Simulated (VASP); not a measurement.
# Ti2CCl2 in VASP: notebook

The runs below take Ti2CCl2 through work function, with BLYP, PW91.

Program: VASP 6.6.1. These are calculated values, not measurements. Logs are shortened: lines on timing, memory, paths and dates and some standing lists are left out, and cuts for length are marked.

### Step 1. The slab as given

The cell holds a slab with vacuum, 10 atoms: a = 3.234 Å, b = 3.234 Å, c = 29.807 Å, α = 90.00°, β = 90.00°, γ = 120.00°.

### Step 2. Work function, BLYP

Contents of INCAR:

```
AGGAC = 1.0 ; AGGAX = 1.0
ALDAC = 0.0 ; ALDAX = 1.0
ALGO = Normal ; DIPOL = 0.5 0.5 0.500
EDIFF = 1E-6 ; ENCUT = 520
GGA = B5 ; IDIPOL = 3
ISIF = 2 ; ISMEAR = -1
LASPH = True ; LCHARG = True
LDIPOL = True ; LELF = True
LREAL = False ; LVACPOTAV = True
LVHAR = True ; LWAVE = False
NELM = 100 ; PREC = Accurate
SIGMA = 0.05
```

Contents of KPOINTS:

```
k-points
0
Gamma
  7 7 1
```

Contents of POSCAR:

```
Ti2CCl2
1.0
    3.2337955393      0.0000000000      0.0000000000
   -1.6168977697      2.8005490877      0.0000000000
    0.0000000000      0.0000000000     29.8065792579
Cl Ti C
4 4 2
Direct
    0.3333333300      0.6666666600      0.2516222991
    0.6666666700      0.3333333400      0.4378077452
    0.3333333300      0.6666666600      0.5621922548
    0.6666666700      0.3333333400      0.7483777009
    0.6666666700      0.3333333400      0.3082159092
    0.3333333300      0.6666666600      0.3812141350
    0.6666666700      0.3333333400      0.6187858650
    0.3333333300      0.6666666600      0.6917840908
    0.0000000000      0.0000000000      0.3447150221
    0.0000000000      0.0000000000      0.6552849779
```

Potentials or basis: VASP PAW PBE potentials, release 64 (Cl, Ti_sv, C).

Run with:

```console
$ cat potpaw_PBE.64/Cl/POTCAR potpaw_PBE.64/Ti_sv/POTCAR potpaw_PBE.64/C/POTCAR > POTCAR
$ mpirun -np 1 vasp_std > vasp.out
```

OUTCAR:

```text
EDIFF = 1E-6
   ENCUT = 520
   GGA = B5
   ISIF = 2
   ISMEAR = -1
   LASPH = True
   LREAL = False
   NELM = 100
   PREC = Accurate

 ion  position               nearest neighbor table
   1  0.333  0.667  0.252-   5 2.52   5 2.52   5 2.52
   2  0.667  0.333  0.438-   6 2.52   6 2.52   6 2.52
   3  0.333  0.667  0.562-   7 2.52   7 2.52   7 2.52
   4  0.667  0.333  0.748-   8 2.52   8 2.52   8 2.52
   5  0.667  0.333  0.308-   9 2.16   9 2.16   9 2.16   1 2.52   1 2.52   1 2.52   6 2.87   6 2.87
                             6 2.87
   6  0.333  0.667  0.381-   9 2.16   9 2.16   9 2.16   2 2.52   2 2.52   2 2.52   5 2.87   5 2.87
                             5 2.87
   7  0.667  0.333  0.619-  10 2.16  10 2.16  10 2.16   3 2.52   3 2.52   3 2.52   8 2.87   8 2.87
                             8 2.87
   8  0.333  0.667  0.692-  10 2.16  10 2.16  10 2.16   4 2.52   4 2.52   4 2.52   7 2.87   7 2.87
                             7 2.87
   9  0.000  0.000  0.345-   5 2.16   6 2.16   5 2.16   6 2.16   5 2.16   6 2.16
  10  0.000  0.000  0.655-   8 2.16   7 2.16   8 2.16   7 2.16   8 2.16   7 2.16

  LATTYP: Found a hexagonal cell.
 ALAT       =     3.2337955393
 C/A-ratio  =     9.2172120642

  Lattice vectors:

 A1 = (   3.2337955393,   0.0000000000,   0.0000000000)
 A2 = (  -1.6168977697,   2.8005490877,   0.0000000000)
 A3 = (   0.0000000000,   0.0000000000,  29.8065792579)

Analysis of symmetry for initial positions (statically):
=====================================================================
 Subroutine PRICEL returns:
 Original cell was already a primitive cell.

 Routine SETGRP: Setting up the symmetry group for a
 hexagonal supercell.

 Subroutine GETGRP returns: Found 12 space group operations
 (whereof 12 operations were pure point group operations)
 out of a pool of 24 trial point group operations.

The static configuration has the point symmetry D_3d.

Analysis of symmetry for dynamics (positions and initial velocities):
=====================================================================
 Subroutine PRICEL returns:
 Original cell was already a primitive cell.

 Routine SETGRP: Setting up the symmetry group for a
 hexagonal supercell.

 Subroutine GETGRP returns: Found 12 space group operations
 (whereof 12 operations were pure point group operations)
 out of a pool of 24 trial point group operations.

The dynamic configuration has the point symmetry D_3d.

 Subroutine INISYM returns: Found 12 space group operations
[... 108 lines left out ...]
   NUPDOWN=      -1.0000    fix difference up-down
   EMIN   =  10.00;   EMAX   =-10.00  energy-range for DOS
   EFERMI =   0.00;   METHOD = LEGACY
   ISMEAR =    -1;   SIGMA  =   0.05  broadening in eV -4-tet -1-fermi 0-gaus
   EFERMI_NEDOS =   21; number of points for ismear=-14 and -15
   IALGO  =     38    algorithm
   IMIX   =      4    mixing-type and parameters
     AMIX     =   0.40;   BMIX     =  1.00
     AMIX_MAG =   1.60;   BMIX_MAG =  1.00
  volume/ion in A,a.u.               =      26.99       182.16
  Fermi-wavevector in a.u.,A,eV,Ry     =   1.109376  2.096416 16.744885  1.230714
  Thomas-Fermi vector in A             =   2.245914
   LORBIT       =      0    0 simple, 1 ext, 2 COOP (PROOUT), +10 PAW based schemes
   GGA     = B5    functional components
   LHFCALC =     F    Hartree Fock is set to
   AEXX    =    0.0000 exact exchange contribution
   IVDW    =     0    specifies the selected vdW correction
   LEPSILON=     F    determine dielectric tensor
   LRPA    =     F    only Hartree local field effects (RPA)
 non-spin polarized calculation
  energy-cutoff  :      520.00
  volume of cell :      269.94
 maximum number of plane-waves:      7350
   NGX = 13   NGY = 13   NGZ =111

 dipolmoment           0.000000      0.000000      0.000000 electrons x Angstroem

 number of electron      83.9999963 magnetization

 dipolmoment           0.000000      0.000000     -0.000000 electrons x Angstroem

 Free energy of the ion-electron system (eV)
  ---------------------------------------------------
  ext. energy  EPLUGINS =         0.00000000
  ---------------------------------------------------
  free energy    TOTEN  =       -64.56058722 eV

  energy without entropy =      -64.53245216  energy(sigma->0) =      -64.54651969

 E-fermi :   2.4681     XC(G=0):  -6.1961

 val. band max:        2.4275309757   @ k =   0.1429   0.1429   0.0000
 cond. band min:       2.5716013903   @ k =   0.1429   0.0000   0.0000
 fundamental gap:      0.1440704147
 Fermi energy:         2.4681150195

 k-point     1 :       0.0000    0.0000    0.0000
  band No.  band energies     occupation
      1     -54.8828      2.00000
      2     -54.8828      2.00000
      3     -54.8068      2.00000
      4     -54.8068      2.00000
      5     -31.5164      2.00000
      6     -31.5164      2.00000
[... 413 lines left out ...]
     49       4.2889      0.00000
     50       4.3216      0.00000

------------------------ aborting loop because EDIFF is reached ----------------------------------------

  FORCE on cell =-STRESS in cart. coord.  units (eV):
  Direction    XX          YY          ZZ          XY          YZ          ZX
  --------------------------------------------------------------------------------------
  -------------------------------------------------------------------------------------
  Total        5.0319105      5.0319105      3.5616370     -0.0000000      0.0000000     -0.0000000
  in kB       29.8659000     29.8659000     21.1393850     -0.0000000      0.0000000     -0.0000000
  external PRESSURE =      26.9570617 kB  Pullay stress =       0.0000000 kB

 VOLUME and BASIS-vectors are now :
 -----------------------------------------------------------------------------
  energy-cutoff  :      520.00
  volume of cell :      269.94
      direct lattice vectors                 reciprocal lattice vectors
     3.233795539  0.000000000  0.000000000     0.309234145  0.178536417  0.000000000
    -1.616897770  2.800549088  0.000000000     0.000000000  0.357072834  0.000000000
     0.000000000  0.000000000 29.806579258     0.000000000  0.000000000  0.033549640

 POSITION                                       TOTAL-FORCE (eV/Angst)
 -----------------------------------------------------------------------------------
     -0.00000      1.86703      7.50000        -0.000000      0.000000     -0.184473
      1.61690      0.93352     13.04955        -0.000000      0.000000      0.143996
     -0.00000      1.86703     16.75703         0.000000     -0.000000     -0.143996
      1.61690      0.93352     22.30658        -0.000000     -0.000000      0.184473
      1.61690      0.93352      9.18686         0.000000      0.000000     -0.347227
     -0.00000      1.86703     11.36269         0.000000      0.000000      0.345016
      1.61690      0.93352     18.44389        -0.000000     -0.000000     -0.345016
     -0.00000      1.86703     20.61972        -0.000000     -0.000000      0.347227
      0.00000      0.00000     10.27478         0.000000      0.000000     -0.001208
      0.00000      0.00000     19.53180         0.000000      0.000000      0.001208
 -----------------------------------------------------------------------------------
    total drift:                                0.000000     -0.000000     -0.000000

  FREE ENERGIE OF THE ION-ELECTRON SYSTEM (eV)
  ---------------------------------------------------
  free  energy   TOTEN  =       -64.5605872199 eV

  energy  without entropy=      -64.5324521625  energy(sigma->0) =      -64.54651969

 vacuum level on the upper side and lower side of the slab         6.847         6.847
```

Run time: 8.2 min. Hardware: 1 thread of Intel Xeon Platinum 8175M at 2.50GHz (Skylake/Cascade Lake), shared host; peak memory 0.4 GiB.

Results:

```
Free energy                     : -64.5606 eV
Largest force                   : 0.347 eV/Å
Band gap on the k mesh          : none (metal or under the smearing width)
Work function of the upper face : 4.38 eV
Work function of the lower face : 4.38 eV
```

Forces in eV/Å, atoms in the order of the input:
```
Cl   0.000  0.000 -0.184
Cl   0.000  0.000  0.144
Cl   0.000  0.000 -0.144
Cl   0.000  0.000  0.184
Ti   0.000  0.000 -0.347
Ti   0.000  0.000  0.345
Ti   0.000  0.000 -0.345
Ti   0.000  0.000  0.347
C    0.000  0.000 -0.001
C    0.000  0.000  0.001
```

Caveat: the PAW data sets were made with another functional, which shifts forces and pressure a little; semilocal functionals often make such compounds metallic where correlation or magnetic order opens a gap, which also shifts bond lengths.

### Step 3. Work function, PW91

Changes to INCAR since step 2:

```diff
@@ -1,6 +1,4 @@
-AGGAC = 1.0 ; AGGAX = 1.0
-ALDAC = 0.0 ; ALDAX = 1.0
 ALGO = Normal ; DIPOL = 0.5 0.5 0.500
 EDIFF = 1E-6 ; ENCUT = 520
-GGA = B5 ; IDIPOL = 3
+GGA = 91 ; IDIPOL = 3
 ISIF = 2 ; ISMEAR = -1
```

KPOINTS is that of step 2.

POSCAR is that of step 2.

Potentials or basis: VASP PAW PBE potentials, release 64 (Cl, Ti_sv, C).

Run with:

```console
$ cat potpaw_PBE.64/Cl/POTCAR potpaw_PBE.64/Ti_sv/POTCAR potpaw_PBE.64/C/POTCAR > POTCAR
$ mpirun -np 1 vasp_std > vasp.out
```

OUTCAR:

```text
EDIFF = 1E-6
   ENCUT = 520
   GGA = 91
   ISIF = 2
   ISMEAR = -1
   LASPH = True
   LREAL = False
   NELM = 100
   PREC = Accurate

 ion  position               nearest neighbor table
   1  0.333  0.667  0.252-   5 2.52   5 2.52   5 2.52
   2  0.667  0.333  0.438-   6 2.52   6 2.52   6 2.52
   3  0.333  0.667  0.562-   7 2.52   7 2.52   7 2.52
   4  0.667  0.333  0.748-   8 2.52   8 2.52   8 2.52
   5  0.667  0.333  0.308-   9 2.16   9 2.16   9 2.16   1 2.52   1 2.52   1 2.52   6 2.87   6 2.87
                             6 2.87
   6  0.333  0.667  0.381-   9 2.16   9 2.16   9 2.16   2 2.52   2 2.52   2 2.52   5 2.87   5 2.87
                             5 2.87
   7  0.667  0.333  0.619-  10 2.16  10 2.16  10 2.16   3 2.52   3 2.52   3 2.52   8 2.87   8 2.87
                             8 2.87
   8  0.333  0.667  0.692-  10 2.16  10 2.16  10 2.16   4 2.52   4 2.52   4 2.52   7 2.87   7 2.87
                             7 2.87
   9  0.000  0.000  0.345-   5 2.16   6 2.16   5 2.16   6 2.16   5 2.16   6 2.16
  10  0.000  0.000  0.655-   8 2.16   7 2.16   8 2.16   7 2.16   8 2.16   7 2.16

  LATTYP: Found a hexagonal cell.
 ALAT       =     3.2337955393
 C/A-ratio  =     9.2172120642

  Lattice vectors:

 A1 = (   3.2337955393,   0.0000000000,   0.0000000000)
 A2 = (  -1.6168977697,   2.8005490877,   0.0000000000)
 A3 = (   0.0000000000,   0.0000000000,  29.8065792579)

Analysis of symmetry for initial positions (statically):
=====================================================================
 Subroutine PRICEL returns:
 Original cell was already a primitive cell.

 Routine SETGRP: Setting up the symmetry group for a
 hexagonal supercell.

 Subroutine GETGRP returns: Found 12 space group operations
 (whereof 12 operations were pure point group operations)
 out of a pool of 24 trial point group operations.

The static configuration has the point symmetry D_3d.

Analysis of symmetry for dynamics (positions and initial velocities):
[... 141 lines left out ...]
 non-spin polarized calculation
  energy-cutoff  :      520.00
  volume of cell :      269.94
 maximum number of plane-waves:      7350
   NGX = 13   NGY = 13   NGZ =111

 dipolmoment           0.000000      0.000000      0.000000 electrons x Angstroem

 number of electron      83.9999963 magnetization

 dipolmoment           0.000000      0.000000     -0.000000 electrons x Angstroem

 Free energy of the ion-electron system (eV)
  ---------------------------------------------------
  ext. energy  EPLUGINS =         0.00000000
  ---------------------------------------------------
  free energy    TOTEN  =       -71.11201455 eV

  energy without entropy =      -71.08521493  energy(sigma->0) =      -71.09861474

 E-fermi :   2.1367     XC(G=0):  -6.5448

 val. band max:        2.0916234303   @ k =   0.1429   0.1429   0.0000
 cond. band min:       2.2514162291   @ k =   0.1429   0.0000   0.0000
 fundamental gap:      0.1597927988
 Fermi energy:         2.1366966182

 k-point     1 :       0.0000    0.0000    0.0000
  band No.  band energies     occupation
      1     -55.2275      2.00000
      2     -55.2275      2.00000
      3     -55.1513      2.00000
      4     -55.1513      2.00000
      5     -31.8256      2.00000
      6     -31.8256      2.00000
[... 413 lines left out ...]
     49       3.9965      0.00000
     50       4.0310      0.00000

------------------------ aborting loop because EDIFF is reached ----------------------------------------

  FORCE on cell =-STRESS in cart. coord.  units (eV):
  Direction    XX          YY          ZZ          XY          YZ          ZX
  --------------------------------------------------------------------------------------
  -------------------------------------------------------------------------------------
  Total       -0.2820704     -0.2820704     -0.3298084      0.0000000     -0.0000000      0.0000000
  in kB       -1.6741724     -1.6741724     -1.9575119      0.0000000     -0.0000000      0.0000000
  external PRESSURE =      -1.7686189 kB  Pullay stress =       0.0000000 kB

 VOLUME and BASIS-vectors are now :
 -----------------------------------------------------------------------------
  energy-cutoff  :      520.00
  volume of cell :      269.94
      direct lattice vectors                 reciprocal lattice vectors
     3.233795539  0.000000000  0.000000000     0.309234145  0.178536417  0.000000000
    -1.616897770  2.800549088  0.000000000     0.000000000  0.357072834  0.000000000
     0.000000000  0.000000000 29.806579258     0.000000000  0.000000000  0.033549640

 POSITION                                       TOTAL-FORCE (eV/Angst)
 -----------------------------------------------------------------------------------
     -0.00000      1.86703      7.50000        -0.000000      0.000000      0.127484
      1.61690      0.93352     13.04955         0.000000     -0.000000     -0.148566
     -0.00000      1.86703     16.75703         0.000000      0.000000      0.148566
      1.61690      0.93352     22.30658        -0.000000     -0.000000     -0.127484
      1.61690      0.93352      9.18686        -0.000000     -0.000000     -0.249528
     -0.00000      1.86703     11.36269        -0.000000     -0.000000      0.248326
      1.61690      0.93352     18.44389        -0.000000     -0.000000     -0.248326
     -0.00000      1.86703     20.61972         0.000000      0.000000      0.249528
      0.00000      0.00000     10.27478         0.000000     -0.000000     -0.001054
      0.00000      0.00000     19.53180         0.000000     -0.000000      0.001054
 -----------------------------------------------------------------------------------
    total drift:                                0.000000     -0.000000     -0.000000

  FREE ENERGIE OF THE ION-ELECTRON SYSTEM (eV)
  ---------------------------------------------------
  free  energy   TOTEN  =       -71.1120145507 eV

  energy  without entropy=      -71.0852149328  energy(sigma->0) =      -71.09861474

 vacuum level on the upper side and lower side of the slab         6.750         6.750
```

OSZICAR:

```text
N       E                     dE             d eps       ncg     rms          rms(c)
DAV:   1     0.109435841689E+04    0.10944E+04   -0.42189E+04   856   0.168E+03
DAV:   2     0.947242523664E+02   -0.99963E+03   -0.97192E+03   894   0.499E+02
DAV:   3    -0.693832196212E+02   -0.16411E+03   -0.16149E+03  1244   0.179E+02
DAV:   4    -0.876293377337E+02   -0.18246E+02   -0.18143E+02  1168   0.540E+01
[... 18 lines left out ...]
DAV:  23    -0.711120005146E+02   -0.17972E-04   -0.17919E-06   696   0.395E-03    0.144E-03
DAV:  24    -0.711120085084E+02   -0.79938E-05   -0.38466E-07   600   0.255E-03    0.661E-04
DAV:  25    -0.711120135125E+02   -0.50041E-05   -0.51124E-07   606   0.185E-03    0.738E-04
DAV:  26    -0.711120145325E+02   -0.10199E-05   -0.13142E-07   550   0.125E-03    0.293E-04
DAV:  27    -0.711120145507E+02   -0.18215E-07   -0.26601E-08   482   0.664E-04
   1 F= -.71112015E+02 E0= -.71098615E+02  d E =-.267996E-01
```

stdout:

```text
POSCAR found type information on POSCAR ClTiC
 POSCAR found :  3 types and      10 ions
 scaLAPACK will be used
 -----------------------------------------------------------------------------
[... 24 lines left out ...]
|     Did not find any points to average over, which means that no vacuum     |
|     field-free region was found. Please increase the size of  your cell     |
|     in the dimension of the dipole correction to obtain accurate            |
|     workfunction values.                                                    |
|                                                                             |
 -----------------------------------------------------------------------------
```

Wall time 4.4 min (1 thread of Intel Xeon Platinum 8175M at 2.50GHz (Skylake/Cascade Lake), shared host); peak memory 0.39 GiB.

Results:

* Free energy: -71.1120 eV
* Largest force: 0.250 eV/Å
* Band gap on the k mesh: none (metal or under the smearing width)
* Work function of the upper face: 4.61 eV
* Work function of the lower face: 4.61 eV

Forces in eV/Å, atoms in the order of the input:
```
Cl   0.000  0.000  0.127
Cl   0.000  0.000 -0.149
Cl   0.000  0.000  0.149
Cl   0.000  0.000 -0.127
Ti   0.000  0.000 -0.250
Ti   0.000  0.000  0.248
Ti   0.000  0.000 -0.248
Ti   0.000  0.000  0.250
C    0.000  0.000 -0.001
C    0.000  0.000  0.001
```

Caveat: the PAW data sets were made with another functional, which shifts forces and pressure a little; semilocal functionals often make such compounds metallic where correlation or magnetic order opens a gap, which also shifts bond lengths.
